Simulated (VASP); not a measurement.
# Gap, carriers and strain in CdCl2 (P-1), part 9 of 11

Wanted: where the band edges of CdCl2 lie, how heavy the carriers are and how strain moves the gap. The start is a computed cell from the Materials Project.

VASP 6.6.1, plane waves and PAW; the level of theory is named at each step.

So far, least gap on mesh and path (eV): step 3 (bands on a dense mesh, LDA) 3.40; step 5 (bands with spin-orbit coupling, LDA, spin-orbit coupling) 3.40; step 8 (bands on the mesh of the strain series, LDA) 3.40; step 10 (bands of the strained cell, strain hydrostatic -0.5 %, LDA) 3.42; step 16 (bands of the strained cell, strain along x 0.5 %, LDA) 3.39.

## Step 20: Bands of the strained cell

Level of this step: LDA; plane waves and PAW (Cd, Cl) (VASP).

INCAR

```
SYSTEM = CdCl2
PREC = Accurate
ENCUT = 400
EDIFF = 1E-06
NELM = 100
ISMEAR = 0
SIGMA = 0.02
LREAL = .FALSE.
ALGO = Normal
GGA = CA
NBANDS = 26
LORBIT = 11
LWAVE = .FALSE.
LCHARG = .FALSE.
KPAR = 4
ISIF = 2
```

POSCAR

```
CdCl2
1.0
    3.8576180000      0.0000000000      0.0000000000
    1.9161800000      3.3651168750      0.0000000000
    0.6446740000      0.4734514800      6.1654530000
Cd Cl
1 2
Direct
    0.5000000000      0.5000000000      0.0000000000
    0.8118926155      0.8022137897      0.2232243885
    0.1881073845      0.1977862103      0.7767756115
```

KPOINTS

```
Automatic mesh
0
Gamma
8 8 6
0 0 0
```

KPOINTS_OPT

```
Line mode
16
Line-mode
Reciprocal
  0.00000000   0.00000000   0.50000000 X
  0.00000000   0.00000000   0.00000000 GAMMA

  0.00000000   0.00000000   0.00000000 GAMMA
  0.50000000   0.00000000   0.00000000 Y

  0.50000000   0.00000000   0.50000000 L
  0.00000000   0.00000000   0.00000000 GAMMA

  0.00000000   0.00000000   0.00000000 GAMMA
  0.00000000   0.50000000   0.00000000 Z

  0.00000000   0.50000000   0.50000000 N
  0.00000000   0.00000000   0.00000000 GAMMA

  0.00000000   0.00000000   0.00000000 GAMMA
  0.50000000   0.50000000   0.00000000 M

  0.50000000   0.50000000   0.50000000 R
  0.00000000   0.00000000   0.00000000 GAMMA
```

Potentials, in the order of the species: Cd and Cl (LDA family, release 64).

Run with:

```sh
> mpirun -np 4 vasp_std
```

The program printed:

```text
[... set-up lines as in an earlier step ...]
 entering main loop
       N       E                     dE             d eps       ncg     rms          rms(c)
DAV:   1     0.155192506032E+03    0.15519E+03   -0.10466E+04 10216   0.726E+02
DAV:   2    -0.821981865847E+00   -0.15601E+03   -0.14880E+03 12412   0.214E+02
DAV:   3    -0.970962710432E+01   -0.88876E+01   -0.88476E+01 12634   0.523E+01
DAV:   4    -0.978727643290E+01   -0.77649E-01   -0.77627E-01 12674   0.499E+00
[...]
DAV:  11    -0.918863183409E+01    0.33785E-05   -0.10952E-04 12508   0.970E-02    0.290E-02
DAV:  12    -0.918863224085E+01   -0.40676E-06   -0.12995E-05 12112   0.241E-02    0.776E-03
DAV:  13    -0.918863245737E+01   -0.21652E-06   -0.16577E-06 11758   0.118E-02
   1 F= -.91886325E+01 E0= -.91886325E+01  d E =-.584237E-35
 Start KPOINTS_OPT (optional k-point list driver)
k-point batch [1-112\112]
       N       E                     dE             ncg
DAV:   1     0.422251676217E+04   -0.36669E+05     5872
DAV:   2    -0.133606698721E+05   -0.17583E+05     7006
DAV:   3    -0.143733545482E+05   -0.10127E+04     7072
DAV:   4    -0.143824048240E+05   -0.90503E+01     7156
DAV:   5    -0.143825411074E+05   -0.13628E+00     7300
DAV:   6    -0.143825438956E+05   -0.27882E-02     7120
DAV:   7    -0.143825439605E+05   -0.64956E-04     7252
DAV:   8    -0.143825439619E+05   -0.13653E-05     5384
DAV:   9    -0.143825439621E+05   -0.20982E-06     4396
```

Wall time 35 s (4 MPI ranks of Intel Xeon 6975P-C (Granite Rapids), shared host); peak memory 1.8 GiB.

Parts of OUTCAR (step 20):

```text
  Total       -1.1314485     -1.2427264     -0.5396826      0.0258377     -0.0013939      0.0027081
  in kB      -22.6496254    -24.8772142    -10.8035041      0.5172259     -0.0279037      0.0542111
  external PRESSURE =     -19.4434479 kB  Pullay stress =       0.0000000 kB

 POSITION                                       TOTAL-FORCE (eV/Angst)
 -----------------------------------------------------------------------------------
      2.88690      1.68256      0.00000        -0.000000      0.000000      0.000000
      4.81306      2.80523      1.37628        -0.001563      0.001795     -0.000003
      1.60541      1.03334      4.78917         0.001563     -0.001795      0.000003
 -----------------------------------------------------------------------------------
    total drift:                                0.000000      0.000000      0.000000

  FREE ENERGIE OF THE ION-ELECTRON SYSTEM (eV)
  ---------------------------------------------------
  free  energy   TOTEN  =        -9.1886324574 eV

  energy  without entropy=       -9.1886324574  energy(sigma->0) =       -9.18863246

[... 2 parts as in an earlier step ...]

[... 1 further part left out ...]
[key lines of the parts left out:]
E-fermi :  -0.8806
```

The electronic bands at the labelled points (eV, zero at the valence-band top; v1 is the highest filled band, c1 the lowest empty one):

```
          point     v4     v3     v2     v1    c1    c2    c3    c4
              X  -0.75  -0.68  -0.09  -0.05  4.25  5.79  8.87  8.92
0.53 of the way  -0.69  -0.59  -0.10  -0.08  3.77  5.90  8.86  8.95
              Γ  -0.67  -0.25  -0.14  -0.07  3.39  5.94  8.87  9.00
0.47 of the way  -1.13  -1.00  -0.21  -0.08  4.68  6.91  7.97  9.58
              Y  -1.66  -1.46  -0.30  -0.07  4.82  6.99  9.04  9.67
      jump to L  -1.63  -1.07  -0.18  -0.07  4.58  6.66  9.41  9.41
0.47 of the way  -1.23  -1.09  -0.18  -0.09  4.91  6.55  8.45  9.62
              Γ  -0.67  -0.25  -0.14  -0.07  3.39  5.94  8.87  9.00
0.53 of the way  -1.22  -1.16  -0.23  -0.06  4.84  6.93  8.22  9.69
              Z  -1.64  -1.44  -0.35  -0.05  4.85  7.07  9.08  9.69
      jump to N  -1.60  -1.11  -0.15  -0.05  4.59  6.65  9.38  9.44
0.47 of the way  -1.21  -1.09  -0.15  -0.08  4.90  6.57  8.40  9.66
              Γ  -0.67  -0.25  -0.14  -0.07  3.39  5.94  8.87  9.00
0.53 of the way  -1.26  -1.08  -0.11  -0.07  4.78  6.67  8.28  9.58
              M  -1.71  -1.43  -0.05  -0.02  4.64  6.67  8.64  9.53
      jump to R  -1.62  -1.09  -0.39  -0.18  4.72  7.03  8.99  9.81
0.47 of the way  -1.20  -1.07  -0.35  -0.16  4.73  7.13  8.22  9.44
              Γ  -0.67  -0.25  -0.14  -0.07  3.39  5.94  8.87  9.00
```

Of the projections kept (Cd, Cl), the largest for each band there; the rest of the weight can lie on other orbitals:

```
point       v4       v3       v2       v1       c1       c2       c3       c4
    X  Cl 0.97  Cl 0.97  Cl 0.85  Cl 0.85  Cl 0.53  Cd 0.57  Cd 0.93  Cd 0.93
    Γ  Cl 0.97  Cl 0.99  Cl 0.85  Cl 0.85  Cd 0.52  Cd 0.70  Cd 0.91  Cd 0.92
    Y  Cl 0.93  Cl 0.95  Cl 0.88  Cl 0.87  Cd 0.63  Cd 0.58  Cd 0.54  Cd 0.68
    L  Cl 0.93  Cl 0.95  Cl 0.88  Cl 0.88  Cd 0.64  Cd 0.53  Cd 0.83  Cd 0.77
    Γ  Cl 0.97  Cl 0.99  Cl 0.85  Cl 0.85  Cd 0.52  Cd 0.70  Cd 0.91  Cd 0.92
    Z  Cl 0.93  Cl 0.95  Cl 0.88  Cl 0.87  Cd 0.62  Cd 0.57  Cd 0.54  Cd 0.67
```

Between step 8 and this run (strain along y 0.5 %) the value for the least gap on mesh and path moves from 3.40 eV to 3.39 eV.

## Step 21: Strained cell, atoms relaxed

INCAR: that of step 20 with these lines changed.

```diff
@@ -10,3 +10,3 @@
 GGA = CA
-NBANDS = 26
+NBANDS = 19
 LORBIT = 11
@@ -15,2 +15,5 @@
 KPAR = 4
+IBRION = 2
+NSW = 30
 ISIF = 2
+EDIFFG = -0.003
```

POSCAR

```
CdCl2
1.0
    3.8576180000      0.0000000000      0.0000000000
    1.9161800000      3.3483750000      0.0000000000
    0.6446740000      0.4710960000      6.1346257350
Cd Cl
1 2
Direct
    0.5000000000      0.5000000000      0.0000000000
    0.8119801272      0.8019492621      0.2241240807
    0.1880198728      0.1980507379      0.7758759193
```

KPOINTS is that of step 20.

Run with:

```sh
> mpirun -np 4 vasp_std
```

The program printed:

```text
[... set-up lines as in an earlier step ...]
 entering main loop
       N       E                     dE             d eps       ncg     rms          rms(c)
DAV:   1     0.156147401159E+03    0.15615E+03   -0.11014E+04  7480   0.999E+02
DAV:   2    -0.397425613979E+00   -0.15654E+03   -0.15204E+03  9113   0.267E+02
DAV:   3    -0.969207506353E+01   -0.92946E+01   -0.92659E+01  8739   0.668E+01
DAV:   4    -0.978928876431E+01   -0.97214E-01   -0.97180E-01  9690   0.716E+00
[...]
DAV:  11    -0.919540735307E+01    0.15235E-04   -0.11443E-04  8328   0.137E-01    0.239E-02
DAV:  12    -0.919541175116E+01   -0.43981E-05   -0.16082E-05  8119   0.309E-02    0.537E-03
DAV:  13    -0.919541173647E+01    0.14686E-07   -0.13627E-06  5846   0.157E-02
   1 F= -.91954117E+01 E0= -.91954117E+01  d E =-.919541E+01
[...]
2 F= -.91955442E+01 E0= -.91955442E+01  d E =-.132443E-03
[...]
3 F= -.91956761E+01 E0= -.91956761E+01  d E =-.264349E-03
[...]
4 F= -.91956780E+01 E0= -.91956780E+01  d E =-.266291E-03
[...]
reached required accuracy - stopping structural energy minimisation
```

Run time: 36 s. Hardware: 4 MPI ranks; peak memory 1.2 GiB.

OUTCAR, selected parts (step 21):

```text
  Total       -1.0940145     -1.1266046     -0.5427506      0.0249854     -0.0039352      0.0030953
  in kB      -22.1203639    -22.7793174    -10.9741146      0.5051899     -0.0795674      0.0625851
  external PRESSURE =     -18.6245986 kB  Pullay stress =       0.0000000 kB

 POSITION                                       TOTAL-FORCE (eV/Angst)
 -----------------------------------------------------------------------------------
      2.88690      1.67419      0.00000        -0.000000     -0.000000      0.000000
      4.81315      2.79127      1.38149        -0.001209      0.001847      0.000200
      1.60532      1.02821      4.75313         0.001209     -0.001847     -0.000200
 -----------------------------------------------------------------------------------
    total drift:                                0.000000     -0.000000     -0.000000

  FREE ENERGIE OF THE ION-ELECTRON SYSTEM (eV)
  ---------------------------------------------------
  free  energy   TOTEN  =        -9.1956780276 eV

  energy  without entropy=       -9.1956780276  energy(sigma->0) =       -9.19567803

[... 2 parts as in an earlier step ...]

[... 2 further parts left out ...]
[key lines of the parts left out:]
E-fermi :  -0.8293
```

## Step 22: Bands of the strained cell

INCAR: that of step 21 with these lines changed.

```diff
@@ -10,3 +10,3 @@
 GGA = CA
-NBANDS = 19
+NBANDS = 26
 LORBIT = 11
@@ -15,5 +15,2 @@
 KPAR = 4
-IBRION = 2
-NSW = 30
 ISIF = 2
-EDIFFG = -0.003
```

POSCAR

```
CdCl2
1.0
    3.8576180000      0.0000000000      0.0000000000
    1.9161800000      3.3483750000      0.0000000000
    0.6446740000      0.4710960000      6.1346257350
Cd Cl
1 2
Direct
    0.5000000000      0.5000000000      0.0000000000
    0.8117241759      0.8019340621      0.2251962332
    0.1882758241      0.1980659379      0.7748037668
```

KPOINTS is that of step 21.

KPOINTS_OPT is that of step 20.

Run with:

```sh
> mpirun -np 4 vasp_std
```

The program printed:

```text
[... set-up lines as in an earlier step ...]
 entering main loop
       N       E                     dE             d eps       ncg     rms          rms(c)
DAV:   1     0.155985850125E+03    0.15599E+03   -0.10502E+04 10224   0.729E+02
DAV:   2    -0.889108842501E+00   -0.15687E+03   -0.14967E+03 12390   0.214E+02
DAV:   3    -0.971518725093E+01   -0.88261E+01   -0.87875E+01 12486   0.524E+01
DAV:   4    -0.979173634260E+01   -0.76549E-01   -0.76527E-01 12634   0.496E+00
[...]
DAV:  11    -0.919567752818E+01    0.43032E-05   -0.10992E-04 12572   0.978E-02    0.290E-02
DAV:  12    -0.919567779619E+01   -0.26800E-06   -0.12914E-05 12106   0.240E-02    0.796E-03
DAV:  13    -0.919567797497E+01   -0.17879E-06   -0.16169E-06 11468   0.117E-02
   1 F= -.91956780E+01 E0= -.91956780E+01  d E =-.150142E-29
 Start KPOINTS_OPT (optional k-point list driver)
k-point batch [1-112\112]
       N       E                     dE             ncg
DAV:   1     0.522932369370E+04   -0.36062E+05     5864
DAV:   2    -0.123617409845E+05   -0.17591E+05     6968
DAV:   3    -0.133730432813E+05   -0.10113E+04     7098
DAV:   4    -0.133820226089E+05   -0.89793E+01     7074
DAV:   5    -0.133821574620E+05   -0.13485E+00     7304
DAV:   6    -0.133821601926E+05   -0.27305E-02     7126
DAV:   7    -0.133821602555E+05   -0.62962E-04     7176
DAV:   8    -0.133821602568E+05   -0.13112E-05     5410
DAV:   9    -0.133821602570E+05   -0.19961E-06     4424
```

Elapsed: 33 s, on 4 MPI ranks; peak memory 1.8 GiB.

Parts of OUTCAR (step 22):

```text
  Total       -1.0883263     -1.1208502     -0.5372441      0.0249779     -0.0039719      0.0030997
  in kB      -22.0053520    -22.6629683    -10.8627776      0.5050401     -0.0803097      0.0626752
  external PRESSURE =     -18.5103660 kB  Pullay stress =       0.0000000 kB

 POSITION                                       TOTAL-FORCE (eV/Angst)
 -----------------------------------------------------------------------------------
      2.88690      1.67419      0.00000         0.000000     -0.000000      0.000000
      4.81315      2.79127      1.38149        -0.001211      0.001851      0.000295
      1.60532      1.02821      4.75313         0.001211     -0.001851     -0.000295
 -----------------------------------------------------------------------------------
    total drift:                                0.000000      0.000000     -0.000000

  FREE ENERGIE OF THE ION-ELECTRON SYSTEM (eV)
  ---------------------------------------------------
  free  energy   TOTEN  =        -9.1956779750 eV

  energy  without entropy=       -9.1956779750  energy(sigma->0) =       -9.19567797

[... 2 parts as in an earlier step ...]

[... 1 further part left out ...]
[key lines of the parts left out:]
E-fermi :  -0.8171
```

The electronic bands at the labelled points (eV, zero at the valence-band top; v1 is the highest filled band, c1 the lowest empty one):

```
          point     v4     v3     v2     v1    c1    c2    c3    c4
              X  -0.76  -0.69  -0.09  -0.04  4.28  5.80  8.90  8.92
0.53 of the way  -0.70  -0.61  -0.09  -0.08  3.78  5.90  8.91  8.95
              Γ  -0.67  -0.25  -0.14  -0.07  3.39  5.94  8.91  9.01
0.47 of the way  -1.13  -1.02  -0.21  -0.08  4.69  6.93  7.98  9.60
              Y  -1.66  -1.50  -0.32  -0.07  4.84  6.99  9.02  9.66
      jump to L  -1.63  -1.09  -0.19  -0.08  4.58  6.65  9.39  9.40
0.47 of the way  -1.23  -1.12  -0.18  -0.10  4.93  6.56  8.45  9.64
              Γ  -0.67  -0.25  -0.14  -0.07  3.39  5.94  8.91  9.01
0.47 of the way  -1.14  -1.03  -0.22  -0.07  4.70  6.96  7.97  9.61
              Z  -1.66  -1.47  -0.37  -0.07  4.85  7.04  9.05  9.65
      jump to N  -1.62  -1.12  -0.17  -0.05  4.57  6.61  9.37  9.40
0.53 of the way  -1.14  -1.00  -0.17  -0.09  4.78  6.65  8.12  9.58
              Γ  -0.67  -0.25  -0.14  -0.07  3.39  5.94  8.91  9.01
0.53 of the way  -1.26  -1.10  -0.11  -0.07  4.78  6.68  8.27  9.60
              M  -1.71  -1.47  -0.05  -0.03  4.65  6.66  8.62  9.53
      jump to R  -1.61  -1.11  -0.41  -0.19  4.73  7.04  8.96  9.80
0.47 of the way  -1.20  -1.09  -0.37  -0.17  4.73  7.15  8.24  9.43
              Γ  -0.67  -0.25  -0.14  -0.07  3.39  5.94  8.91  9.01
```

Of the projections kept (Cd, Cl), the largest for each band there; the rest of the weight can lie on other orbitals:

```
point       v4       v3       v2       v1       c1       c2       c3       c4
    X  Cl 0.97  Cl 0.97  Cl 0.85  Cl 0.85  Cl 0.53  Cd 0.57  Cd 0.93  Cd 0.93
    Γ  Cl 0.97  Cl 0.99  Cl 0.85  Cl 0.85  Cd 0.52  Cd 0.70  Cd 0.91  Cd 0.92
    Y  Cl 0.93  Cl 0.95  Cl 0.88  Cl 0.87  Cd 0.63  Cd 0.58  Cd 0.54  Cd 0.66
    L  Cl 0.93  Cl 0.95  Cl 0.88  Cl 0.88  Cd 0.64  Cd 0.53  Cd 0.77  Cd 0.83
    Γ  Cl 0.97  Cl 0.99  Cl 0.85  Cl 0.85  Cd 0.52  Cd 0.70  Cd 0.91  Cd 0.92
    Z  Cl 0.93  Cl 0.95  Cl 0.88  Cl 0.87  Cd 0.63  Cd 0.58  Cd 0.54  Cd 0.68
```

For the least gap on mesh and path, step 8 gave 3.40 eV; this run, with strain along z -0.5 %, gives 3.39 eV.

## Step 23: Strained cell, atoms relaxed

INCAR: that of step 22 with these lines changed.

```diff
@@ -10,3 +10,3 @@
 GGA = CA
-NBANDS = 26
+NBANDS = 19
 LORBIT = 11
@@ -15,2 +15,5 @@
 KPAR = 4
+IBRION = 2
+NSW = 30
 ISIF = 2
+EDIFFG = -0.003
```

POSCAR

```
CdCl2
1.0
    3.8576180000      0.0000000000      0.0000000000
    1.9161800000      3.3483750000      0.0000000000
    0.6446740000      0.4710960000      6.1962802650
Cd Cl
1 2
Direct
    0.5000000000      0.5000000000      0.0000000000
    0.8119801272      0.8019492621      0.2241240807
    0.1880198728      0.1980507379      0.7758759193
```

KPOINTS is that of step 22.

Run with:

```sh
> mpirun -np 4 vasp_std
```

The program printed:

```text
[... set-up lines as in an earlier step ...]
 entering main loop
       N       E                     dE             d eps       ncg     rms          rms(c)
DAV:   1     0.157063319676E+03    0.15706E+03   -0.10957E+04  7472   0.995E+02
DAV:   2    -0.234673048006E+00   -0.15730E+03   -0.15256E+03  9132   0.267E+02
DAV:   3    -0.968996404755E+01   -0.94553E+01   -0.94248E+01  8737   0.671E+01
DAV:   4    -0.978972126737E+01   -0.99757E-01   -0.99722E-01  9609   0.722E+00
[...]
DAV:  11    -0.919153032824E+01    0.14722E-04   -0.11188E-04  8310   0.133E-01    0.237E-02
DAV:  12    -0.919153502290E+01   -0.46947E-05   -0.16593E-05  8116   0.313E-02    0.519E-03
DAV:  13    -0.919153502223E+01    0.66939E-09   -0.13483E-06  5848   0.155E-02
   1 F= -.91915350E+01 E0= -.91915350E+01  d E =-.919154E+01
[...]
N       E                     dE             d eps       ncg     rms          rms(c)
DAV:   1    -0.919163857872E+01   -0.10356E-03   -0.15781E-02  7499   0.590E-01    0.681E-02
DAV:   2    -0.919169116457E+01   -0.52586E-04   -0.58391E-04  9008   0.146E-01    0.221E-02
DAV:   3    -0.919168951862E+01    0.16459E-05   -0.49952E-06  9559   0.160E-02    0.149E-02
DAV:   4    -0.919168891688E+01    0.60174E-06   -0.61296E-06  7680   0.134E-02
   2 F= -.91916889E+01 E0= -.91916889E+01  d E =-.153895E-03
 trial-energy change:   -0.000154  1 .order   -0.000151   -0.000178   -0.000124
 step:   3.2606(harm=  3.2606)  dis= 0.00674  next Energy=    -9.191826 (dE=-0.291E-03)
[...]
N       E                     dE             d eps       ncg     rms          rms(c)
DAV:   1    -0.919158968242E+01    0.99836E-04   -0.80843E-02  7451   0.134E+00    0.157E-01
DAV:   2    -0.919185835403E+01   -0.26867E-03   -0.29968E-03  9000   0.329E-01    0.501E-02
DAV:   3    -0.919184998581E+01    0.83682E-05   -0.25588E-05  9560   0.362E-02    0.336E-02
DAV:   4    -0.919184706806E+01    0.29177E-05   -0.31312E-05  8282   0.301E-02    0.892E-03
DAV:   5    -0.919184697826E+01    0.89797E-07   -0.49416E-06  7946   0.129E-02
   3 F= -.91918470E+01 E0= -.91918470E+01  d E =-.311956E-03
[...]
reached required accuracy - stopping structural energy minimisation
```

Elapsed: 35 s, on 4 MPI ranks; peak memory 1.2 GiB.

From OUTCAR (step 23):

```text
  Total       -1.0994277     -1.1341627     -0.5530406      0.0270870     -0.0019888      0.0023026
  in kB      -22.0086239    -22.7039583    -11.0709087      0.5422355     -0.0398130      0.0460944
  external PRESSURE =     -18.5944970 kB  Pullay stress =       0.0000000 kB

 POSITION                                       TOTAL-FORCE (eV/Angst)
 -----------------------------------------------------------------------------------
      2.88690      1.67419      0.00000        -0.000000      0.000000      0.000000
      4.81311      2.79112      1.38199        -0.001533      0.001131     -0.002101
      1.60536      1.02835      4.81429         0.001533     -0.001131      0.002101
 -----------------------------------------------------------------------------------
    total drift:                                0.000000      0.000000     -0.000000

  FREE ENERGIE OF THE ION-ELECTRON SYSTEM (eV)
  ---------------------------------------------------
  free  energy   TOTEN  =        -9.1918469783 eV

  energy  without entropy=       -9.1918469783  energy(sigma->0) =       -9.19184698

[... 2 parts as in an earlier step ...]

[... 2 further parts left out ...]
[key lines of the parts left out:]
E-fermi :  -0.9681
```

(Part 9 of 11 ends here.)

[Lines on the potential files, build, host, timing and source positions are cut from VASP's logs without a mark.]

[Logs are printed without paths, hosts, clocks, repeated set-up lines and the standing remarks that a program may print on its own settings, such as how far it seeks lower states.]

[Hosts, paths, dates, database ids (printed as entryN), source tags and the programs' standing remarks are cut or masked in the printed files.]

[In band tables of VASP the shares of atoms and orbitals are scaled to a sum of 1 inside the atoms' spheres.]

[Gaps and slopes under strain along one axis are those of the sampled path and mesh points; where strain splits equal valleys, another of them can be the edge.]
